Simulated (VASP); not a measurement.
# A VASP study of RbTe2 (MS2): structure first, properties next, part 2 of 3

Aim: relax RbTe2, then compute properties on the relaxed cell. The cell is invented: it takes the structure of a Materials Project entry for CuTe2 (space group 164 there), with some of its atoms replaced by other elements, volume scaled by an estimate. It may not be a known or stable phase.

VASP 6.6.1; MS2; plane waves and PAW (Te, Rb_sv); invented cell.

Still holding for the runs below: This run has no spin polarisation. Its electron count is odd, so without a moment it is a metal by construction. The k-mesh is coarse for a metal.

So far. Step 2 (Rough relaxation of the start cell): It ends with a largest force of 0.004 eV/Å and a pressure of 0.01 GPa.

## 3. Full relaxation (MS2)

Properties are meant for the cell that this level of theory prefers, so cell and atoms are relaxed first (ISIF = 3) until forces and stress are small; EDIFFG sets the threshold.

Input file INCAR:

```
SYSTEM = RbTe2
PREC = Accurate
ENCUT = 400
EDIFF = 1E-06
NELM = 100
ISMEAR = 0
SIGMA = 0.05
LREAL = .FALSE.
ALGO = Normal
METAGGA = MS2
LASPH = .TRUE.
NBANDS = 16
LORBIT = 11
LWAVE = .FALSE.
LCHARG = .FALSE.
IBRION = 2
NSW = 60
ISIF = 3
EDIFFG = -0.01
```

Input file POSCAR:

```
RbTe2
1.0
    5.9943502400      0.0000000000      0.0000000000
   -2.9971751200      5.1912595900      0.0000000000
    0.0000000000      0.0000000000      3.1397901000
Te Rb
2 1
Direct
    0.3333333330      0.6666666670      0.5000000000
    0.6666666670      0.3333333330      0.5000000000
    0.0000000000      0.0000000000      0.0000000000
```

Input file KPOINTS:

```
Automatic mesh
0
Gamma
5 5 7
0 0 0
```

PAW data sets: Te and Rb_sv (PBE family, release 64).

The cell reached was symmetrised within 0.01 Å before this step, which raises the operations from 12 to 24, which the run then keeps.

Started as:

```
$ mpirun -np 1 vasp_std
```

What it wrote:

```text
[banner, memory and clock lines left out]
running    1 mpi-ranks, on    1 nodes
 distrk:  each k-point on    1 cores,    1 groups
 distr:  one band on    1 cores,    1 groups

 POSCAR found type information on POSCAR TeRb
 POSCAR found :  2 types and       3 ions
 [... a notice as in an earlier step ...]

 LDA part: xc-table for (None), standard interpolation
 POSCAR, INCAR and KPOINTS ok, starting setup
 FFT: planning ... GRIDC
 FFT: planning ... GRID_SOFT
 FFT: planning ... GRID
 WAVECAR not read
 entering main loop
       N       E                     dE             d eps       ncg     rms          rms(c)
DAV:   1     0.671133132095E+02    0.67113E+02   -0.67667E+03   640   0.828E+02
DAV:   2    -0.133004981252E+02   -0.80414E+02   -0.79075E+02   864   0.154E+02
DAV:   3    -0.178546759865E+02   -0.45542E+01   -0.45081E+01   960   0.381E+01
DAV:   4    -0.179225857883E+02   -0.67910E-01   -0.67886E-01   776   0.530E+00
DAV:   5    -0.179237379091E+02   -0.11521E-02   -0.11521E-02   896   0.612E-01    0.131E+01
DAV:   6     0.116333887002E+00    0.18040E+02   -0.40969E+01   808   0.245E+01    0.615E+00
DAV:   7    -0.119341336009E+01   -0.13097E+01   -0.56026E+00   792   0.109E+01    0.464E+00
DAV:   8    -0.546897397482E+00    0.64652E+00   -0.49328E-01   992   0.465E+00    0.185E+00
DAV:   9    -0.504870880201E+00    0.42027E-01   -0.18350E-01   912   0.248E+00    0.108E+00
DAV:  10    -0.509734983877E+00   -0.48641E-02   -0.17064E-02  1016   0.872E-01    0.569E-01
DAV:  11    -0.508281265482E+00    0.14537E-02   -0.51121E-03   960   0.547E-01    0.840E-02
DAV:  12    -0.508499563319E+00   -0.21830E-03   -0.52476E-04   992   0.141E-01    0.876E-02
DAV:  13    -0.508449016868E+00    0.50546E-04   -0.59381E-05  1040   0.573E-02    0.170E-02
DAV:  14    -0.508450217622E+00   -0.12008E-05   -0.41737E-06  1032   0.122E-02    0.729E-03
DAV:  15    -0.508450194994E+00    0.22628E-07   -0.10884E-06   808   0.764E-03
   1 F= -.50845019E+00 E0= -.50713356E+00  d E =-.508450E+00
 curvature:   0.00 expect dE= 0.000E+00 dE for cont linesearch  0.000E+00
 trial: gam= 0.00000 g(F)=  0.211E-45 g(S)=  0.160E+00 ort = 0.000E+00 (trialstep = 0.100E+01)
 search vector abs. value=  0.160E+00
 bond charge predicted
       N       E                     dE             d eps       ncg     rms          rms(c)
DAV:   1    -0.836922328799E+00   -0.32847E+00   -0.12715E+01   696   0.204E+01    0.251E+00
DAV:   2    -0.678668494218E+00    0.15825E+00   -0.35927E-01   848   0.387E+00    0.129E+00
DAV:   3    -0.614592743706E+00    0.64076E-01   -0.14128E-01   728   0.209E+00    0.448E-01
DAV:   4    -0.614021280587E+00    0.57146E-03   -0.21968E-02  1000   0.863E-01    0.225E-01
DAV:   5    -0.614209193773E+00   -0.18791E-03   -0.90808E-04   832   0.230E-01    0.566E-02
DAV:   6    -0.614221341721E+00   -0.12148E-04   -0.33923E-05   872   0.427E-02    0.276E-02
DAV:   7    -0.614231920860E+00   -0.10579E-04   -0.11841E-05   776   0.261E-02    0.358E-03
DAV:   8    -0.614231580059E+00    0.34080E-06   -0.25288E-07   648   0.382E-03
   2 F= -.61423158E+00 E0= -.61245892E+00  d E =-.105781E+00
[...]
3 F= -.61784105E+00 E0= -.61660365E+00  d E =-.109391E+00
[...]
4 F= -.62160643E+00 E0= -.62019125E+00  d E =-.376538E-02
[...]
5 F= -.62170007E+00 E0= -.62030875E+00  d E =-.385902E-02
[...]
6 F= -.62170000E+00 E0= -.62030549E+00  d E =-.385895E-02
 curvature:  -0.50 expect dE=-0.293E-04 dE for cont linesearch -0.618E-06
 ZBRENT: accuracy reached
 trial: gam= 0.03955 g(F)=  0.112E-45 g(S)=  0.590E-04 ort =-0.107E-03 (trialstep = 0.102E+01)
 search vector abs. value=  0.650E-04
 bond charge predicted
       N       E                     dE             d eps       ncg     rms          rms(c)
DAV:   1    -0.621816922286E+00   -0.11648E-03   -0.55516E-03   656   0.425E-01    0.498E-02
DAV:   2    -0.621750535378E+00    0.66387E-04   -0.16329E-04   824   0.843E-02    0.269E-02
DAV:   3    -0.621721451172E+00    0.29084E-04   -0.91876E-05   864   0.520E-02    0.724E-03
DAV:   4    -0.621721106598E+00    0.34457E-06   -0.56408E-06   936   0.131E-02
   7 F= -.62172111E+00 E0= -.62037308E+00  d E =-.211068E-04
 trial-energy change:   -0.000021  1 .order   -0.000020   -0.000056    0.000016
 step:   0.7932(harm=  0.7932)  dis= 0.00000  next Energy=    -0.621722 (dE=-0.217E-04)
 reached required accuracy - stopping structural energy minimisation
```

The job ended after 9 min (1 MPI rank of AMD EPYC 7R43, shared host; peak memory 0.16 GiB).

OUTCAR, selected parts (step 3):

```text
  LATTYP: Found a hexagonal cell.
 ALAT       =     5.9943502400
 C/A-ratio  =     0.5237915661

 Subroutine GETGRP returns: Found 24 space group operations
 (whereof 24 operations were pure point group operations)

The static configuration has the point symmetry D_6h.

 Found     20 irreducible k-points:

   k-points           NKPTS =     20   k-points in BZ     NKDIM =     20   number of bands    NBANDS=     16

   dimension x,y,z NGX =    40 NGY =   40 NGZ =   20
   dimension x,y,z NGXF=    80 NGYF=   80 NGZF=   40

   ENCUT  =  400.0 eV  29.40 Ry    5.42 a.u.   9.78  9.78  5.12*2*pi/ulx,y,z

   NELECT =      21.0000    total number of electrons

 E-fermi :   4.3978

 k-point     1 :       0.0000    0.0000    0.0000
  band No.  band energies     occupation
    ...
      6      -6.6863      2.00000
      7       0.4119      2.00000
      8       0.4119      2.00000
      9       2.9128      2.00000
     10       2.9128      2.00000
     11       7.1871      0.00000
     12       8.1568      0.00000
     13       9.1789      0.00000
     14       9.4039      0.00000
     15      11.5640      0.00000
    ...

 k-point     2 :       0.2000   -0.0000    0.0000
  band No.  band energies     occupation
    ...
      6      -6.7180      2.00000
      7       0.4001      2.00000
      8       0.6679      2.00000
      9       2.5890      2.00000
     10       3.0590      2.00000
     11       7.8011      0.00000
     12       8.2184      0.00000
     13       9.0769      0.00000
     14       9.4365      0.00000
     15      10.2154      0.00000
    ...

  Total       -0.0156422     -0.0156422     -0.0053601      0.0000000      0.0000000      0.0000000
  in kB       -0.2457070     -0.2457070     -0.0841965      0.0000000      0.0000000      0.0000000
  external PRESSURE =      -0.1918702 kB  Pullay stress =       0.0000000 kB

  energy-cutoff  :      400.00
  volume of cell :      102.00
      direct lattice vectors                 reciprocal lattice vectors
     6.233549548  0.000000000  0.000000000     0.160422243  0.092619825 -0.000000000
    -3.116774774  5.398412268 -0.000000000     0.000000000  0.185239650 -0.000000000
     0.000000000  0.000000000  3.031025980     0.000000000  0.000000000  0.329921290

 POSITION                                       TOTAL-FORCE (eV/Angst)
 -----------------------------------------------------------------------------------
     -0.00000      3.59894      1.51551         0.000000     -0.000000      0.000000
      3.11677      1.79947      1.51551        -0.000000      0.000000     -0.000000
     -3.11677      5.39841      3.03103        -0.000000     -0.000000     -0.000000
 -----------------------------------------------------------------------------------
    total drift:                                0.000000      0.000000      0.000000

  FREE ENERGIE OF THE ION-ELECTRON SYSTEM (eV)
  ---------------------------------------------------
  free  energy   TOTEN  =        -0.6217211066 eV

  energy  without entropy=       -0.6190250496  energy(sigma->0) =       -0.62037308

 total charge
# of ion       s       p       d       tot
------------------------------------------
    1        1.426   1.885   0.029   3.340
    2        1.426   1.885   0.029   3.340
    3        1.958   5.423   0.039   7.420
--------------------------------------------------
tot          4.809   9.193   0.098  14.100

[... 1 part as in an earlier step ...]

[... 7 further parts left out ...]
```

CONTCAR:

```
RbTe2
   1.00000000000000
     6.2335495478357243    0.0000000000000000    0.0000000000000000
    -3.1167747739178622    5.3984122675134918   -0.0000000000000000
     0.0000000000000000    0.0000000000000000    3.0310259800374784
  Te              Rb
     2     1
Direct
     0.3333333329999988    0.6666666670000012    0.5000000000000000
     0.6666666670000012    0.3333333329999988    0.5000000000000000
     0.0000000000000000    1.0000000000000000    1.0000000000000000
```

The run keeps the 24 symmetry operations of its start, so it cannot find a distortion of lower symmetry.

Step by step:

```tsv
step	energy less that of the first step (eV)	largest force (eV/Å)	pressure (GPa)	volume (Å³)
1	0.0000	0.0000	0.70	97.70
2	-0.1058	0.0000	0.59	99.61
3	-0.1094	0.0000	0.66	99.98
4	-0.1132	0.0000	-0.10	102.20
5	-0.1133	0.0000	0.00	101.90
6	-0.1133	0.0000	-0.01	101.94
7	-0.1133	0.0000	-0.02	102.00
```

```tsv
conventional cell, symmetrised	before	after	change
a (Å)	5.994	6.234	+4.0 %
b (Å)	5.994	6.234	+4.0 %
c (Å)	3.140	3.031	-3.5 %
volume (Å³/atom)	32.57	34.00	+4.4 %
```

The relaxed structure:

```
Te Rb
1.0
     6.23355    0.00000    0.00000
    -3.11677    5.39841    0.00000
     0.00000    0.00000    3.03103
Te Rb
2 1
Direct
  0.33333 0.66667 0.50000
  0.66667 0.33333 0.50000
  0.00000 0.00000 0.00000
```

This step gave:

- irreducible k-points: 20
- symmetry operations: 24
- free energy (TOTEN): -0.6217 eV
- energy at zero smearing: -0.6204 eV
- Fermi energy: 4.398 eV
- pressure: -0.01919 GPa
- SCF cycles over all ionic steps: 54

It ends with forces that vanish by symmetry and a pressure of -0.02 GPa.

## 4. Second relaxation

A relaxation keeps the plane waves of the cell it began with, so it is repeated from the new cell, on a basis made for it. The mesh changes with the cell too.

INCAR is that of step 3.

Input file POSCAR:

```
RbTe2
1.0
    6.2335495478      0.0000000000      0.0000000000
   -3.1167747739      5.3984122675      0.0000000000
    0.0000000000      0.0000000000      3.0310259800
Te Rb
2 1
Direct
    0.3333333330      0.6666666670      0.5000000000
    0.6666666670      0.3333333330      0.5000000000
    0.0000000000      0.0000000000      0.0000000000
```

Input file KPOINTS:

```
Automatic mesh
0
Gamma
4 4 7
0 0 0
```

Started as:

```
$ mpirun -np 1 vasp_std
```

What it wrote:

```text
[... set-up lines as in an earlier step ...]
 entering main loop
       N       E                     dE             d eps       ncg     rms          rms(c)
DAV:   1     0.673189798597E+02    0.67319E+02   -0.68330E+03   512   0.832E+02
DAV:   2    -0.124983877430E+02   -0.79817E+02   -0.77867E+02   704   0.156E+02
DAV:   3    -0.169360028921E+02   -0.44376E+01   -0.43884E+01   752   0.372E+01
DAV:   4    -0.169960618356E+02   -0.60059E-01   -0.59374E-01   640   0.496E+00
DAV:   5    -0.169972136735E+02   -0.11518E-02   -0.11498E-02   672   0.575E-01    0.130E+01
DAV:   6    -0.862888838674E-01    0.16911E+02   -0.40622E+01   664   0.245E+01    0.618E+00
DAV:   7    -0.136896133873E+01   -0.12827E+01   -0.56269E+00   624   0.105E+01    0.471E+00
DAV:   8    -0.662885001008E+00    0.70608E+00   -0.54673E-01   768   0.470E+00    0.186E+00
DAV:   9    -0.621954038047E+00    0.40931E-01   -0.17531E-01   776   0.243E+00    0.114E+00
DAV:  10    -0.626455135475E+00   -0.45011E-02   -0.22275E-02   824   0.989E-01    0.586E-01
DAV:  11    -0.624954490396E+00    0.15006E-02   -0.77667E-03   800   0.668E-01    0.118E-01
DAV:  12    -0.625121458293E+00   -0.16697E-03   -0.37799E-04   816   0.142E-01    0.834E-02
DAV:  13    -0.625076861709E+00    0.44597E-04   -0.60250E-05   832   0.526E-02    0.197E-02
DAV:  14    -0.625078311195E+00   -0.14495E-05   -0.10339E-05   832   0.203E-02    0.602E-03
DAV:  15    -0.625079405198E+00   -0.10940E-05   -0.15700E-06   560   0.935E-03    0.278E-03
DAV:  16    -0.625079872988E+00   -0.46779E-06   -0.43036E-07   464   0.436E-03
   1 F= -.62507987E+00 E0= -.62321423E+00  d E =-.625080E+00
 curvature:   0.00 expect dE= 0.000E+00 dE for cont linesearch  0.000E+00
 trial: gam= 0.00000 g(F)=  0.606E-46 g(S)=  0.130E-04 ort = 0.000E+00 (trialstep = 0.100E+01)
 search vector abs. value=  0.130E-04
 reached required accuracy - stopping structural energy minimisation
```

Elapsed: 2 min, on 1 MPI rank; peak memory 0.15 GiB.

Parts of OUTCAR (step 4):

```text
  LATTYP: Found a hexagonal cell.
 ALAT       =     6.2335495478
 C/A-ratio  =     0.4862439862

The static configuration has the point symmetry D_6h.

 Found     16 irreducible k-points:

   k-points           NKPTS =     16   k-points in BZ     NKDIM =     16   number of bands    NBANDS=     16

   dimension x,y,z NGX =    42 NGY =   42 NGZ =   20
   dimension x,y,z NGXF=    84 NGYF=   84 NGZF=   40

   ENCUT  =  400.0 eV  29.40 Ry    5.42 a.u.  10.17 10.17  4.94*2*pi/ulx,y,z

   NELECT =      21.0000    total number of electrons

 E-fermi :   4.2150

 k-point     1 :       0.0000    0.0000    0.0000
  band No.  band energies     occupation
    ...
      6      -6.6853      2.00000
      7       0.4125      2.00000
      8       0.4125      2.00000
      9       2.9129      2.00000
     10       2.9129      2.00000
     11       7.1869      0.00000
     12       8.1582      0.00000
     13       9.1803      0.00000
     14       9.4015      0.00000
     15      11.5638      0.00000
    ...

 k-point     2 :       0.2500   -0.0000    0.0000
  band No.  band energies     occupation
    ...
      6      -6.7214      2.00000
      7       0.3956      2.00000
      8       0.7482      2.00000
      9       2.5282      2.00000
     10       3.1274      2.00000
     11       8.0011      0.00000
     12       8.2532      0.00000
     13       9.0264      0.00000
     14       9.2920      0.00000
     15       9.9739      0.00000
    ...

  Total        0.0113601      0.0113601     -0.0234035      0.0000000     -0.0000000      0.0000000
  in kB        0.1784435      0.1784435     -0.3676210      0.0000000     -0.0000000      0.0000000
  external PRESSURE =      -0.0035780 kB  Pullay stress =       0.0000000 kB

  energy-cutoff  :      400.00
  volume of cell :      102.00
      direct lattice vectors                 reciprocal lattice vectors
     6.233549548  0.000000000  0.000000000     0.160422243  0.092619825  0.000000000
    -3.116774774  5.398412268  0.000000000     0.000000000  0.185239650  0.000000000
     0.000000000  0.000000000  3.031025980     0.000000000  0.000000000  0.329921290

 POSITION                                       TOTAL-FORCE (eV/Angst)
 -----------------------------------------------------------------------------------
     -0.00000      3.59894      1.51551        -0.000000      0.000000     -0.000000
      3.11677      1.79947      1.51551         0.000000      0.000000      0.000000
      0.00000      0.00000      0.00000        -0.000000      0.000000      0.000000
 -----------------------------------------------------------------------------------
    total drift:                                0.000000     -0.000000     -0.000000

  FREE ENERGIE OF THE ION-ELECTRON SYSTEM (eV)
  ---------------------------------------------------
  free  energy   TOTEN  =        -0.6250798730 eV

  energy  without entropy=       -0.6213485809  energy(sigma->0) =       -0.62321423

 total charge
# of ion       s       p       d       tot
------------------------------------------
    1        1.425   1.885   0.030   3.340
    2        1.425   1.885   0.030   3.340
    3        1.958   5.424   0.038   7.419
--------------------------------------------------
tot          4.808   9.194   0.097  14.099

[... 2 parts as in an earlier step ...]

[... 7 further parts left out ...]
```

CONTCAR:

```
RbTe2
   1.00000000000000
     6.2335495478000000    0.0000000000000000    0.0000000000000000
    -3.1167747739000000    5.3984122675000004    0.0000000000000000
     0.0000000000000000    0.0000000000000000    3.0310259799999999
  Te              Rb
     2     1
Direct
     0.3333333329999988    0.6666666670000012    0.5000000000000000
     0.6666666670000012    0.3333333329999988    0.5000000000000000
     0.0000000000000000    0.0000000000000000    0.0000000000000000
```

Little changed from the start: no atom moved by 0.005 Å and no cell edge by 0.1 %.

This step gave:

```yaml
irreducible_k_points: 16
free_energy_toten: -0.6251 eV
energy_at_zero_smearing: -0.6232 eV
fermi_energy: 4.215 eV
pressure: -3.58e-4 GPa
scf_cycles_over_all_ionic_steps: 16
```

It ends with forces that vanish by symmetry and a pressure of 0.00 GPa. The volume moved by under 0.01 %: the run met its threshold at the first step.

## 5. Single point with fields (MS2)

A single point on the relaxed cell gives a clean self-consistent state, with density, ELF and potential written out.

INCAR: that of step 4 with these lines changed.

```diff
@@ -14,6 +14,5 @@
 LWAVE = .FALSE.
-LCHARG = .FALSE.
-IBRION = 2
-NSW = 60
-ISIF = 3
-EDIFFG = -0.01
+LCHARG = .TRUE.
+ISIF = 2
+LELF = .TRUE.
+LVHAR = .TRUE.
```

POSCAR is that of step 4.

KPOINTS is that of step 4.

Started as:

```
$ mpirun -np 1 vasp_std
```

What it wrote:

```text
[... set-up lines as in an earlier step ...]
 entering main loop
       N       E                     dE             d eps       ncg     rms          rms(c)
[... 16 cycles as in an earlier step ...]
   1 F= -.62507987E+00 E0= -.62321423E+00  d E =-.373129E-02
```

It took 2 min on 1 MPI rank; peak memory 0.15 GiB.

From OUTCAR (step 5):

```text
   NELECT =      21.0000    total number of electrons

 E-fermi :   4.2150

[... 20 parts as in an earlier step ...]

[... 2 further parts left out ...]
```

Numbers from this step:

```
SCF cycles : 16
```

Valence electrons inside each PAW sphere by angular momentum. Sphere charges, by row:

```tsv
atom	s (e)	p (e)	d (e)	tot (e)
Te1	1.425	1.885	0.03	3.34
Te2	1.425	1.885	0.03	3.34
Rb3	1.958	5.424	0.038	7.419
```

ELF in the ab plane at fractional z = 0.500, with atoms of Te within 0.2 Å of it. It is the smooth field of the valence electrons, not physical close to the nuclei.

Ten even steps from '0' (0.02) to '9' (0.91), each cell a mean:
```
00001234443210000
00025788887510000
00279999999610000
02699999999510000
14899878997311111
15998669984235652
26998789852479973
26999998525899984
26999985258999984
25999842589989984
24786424898679983
12332148997689972
00000269998899951
00000389999999720
00000379999986200
00000245666542000
00000122222110000
```
Columns run along a (6.2 Å), rows up along b (6.2 Å). Atoms in or near the plane, at fractional coordinates: Te at (0.33, 0.67), Te at (0.67, 0.33).

Electrostatic potential energy in the ab plane at fractional z = 0.500, with atoms of Te within 0.2 Å of it. With pseudopotentials it is smooth inside the atoms' cores, unlike the true potential.

Ten even steps from '0' (-93 eV) to '9' (4 eV), each cell a mean:
```
99999999999999999
99999999999999999
99999876799999999
99998422589999999
99984001599999999
99951002799999999
99840015999999999
99853368999998999
99987899999755799
99999999985212699
99999999961002799
99999999830004899
99999999730148999
99999999854589999
99999999988999999
99999999999999999
99999999999999999
```
Columns run along a (6.2 Å; values clipped at the 3rd and 97th percentile), rows up along b (6.2 Å). Atoms in or near the plane, at fractional coordinates: Te at (0.33, 0.67), Te at (0.67, 0.33).

Valence density in the ab plane at fractional z = 0.500, with atoms of Te within 0.2 Å of it. It is the smooth field of the valence electrons, not physical close to the nuclei.

Ten even steps from '_' (-0.28 e/Å³) to '@' (0.53 e/Å³), each cell a mean:
```
====----======++++++======--======
====--====++**##****++====--======
----====**%%@@@@@@##++====----====
--====**%%@@%%%%@@%%++====--------
====++%%@@==::**@@##++============
==++##@@**____##@@**==============
==++%%@@**--**@@##++====++++++++==
==**%%@@@@@@@@##++==++**##%%##**++
++++##@@@@%%##++++++##@@@@@@@@**++
==++******++++==++##@@##**%%@@##++
======++======++##@@**__::%%@@**==
==============++%%@@--__==@@%%++==
----------====**@@@@****@@%%**====
----------==++**@@@@@@@@%%**====--
======----====**##%%%%##++====----
======----====++++**++++====--====
======----======++========----====
```
Columns run along a (6.2 Å), rows up along b (6.2 Å). Atoms in or near the plane, at fractional coordinates: Te at (0.33, 0.67), Te at (0.67, 0.33).

In this run the pressure is 0.00 GPa, small enough to go on.

(Continued in part 3 of 3.)

[Lines on the potential files, build, host, timing and source positions are cut from VASP's logs without a mark.]

[Logs are printed without paths, hosts, clocks, repeated set-up lines and the standing remarks that a program may print on its own settings, such as how far it seeks lower states.]

[Hosts, paths, dates, database ids (printed as entryN), source tags and the programs' standing remarks are cut or masked in the printed files.]

[A measured line is paired with the nearest computed mode of its activity, which favours agreement.]

[In band tables of VASP the shares of atoms and orbitals are scaled to a sum of 1 inside the atoms' spheres.]
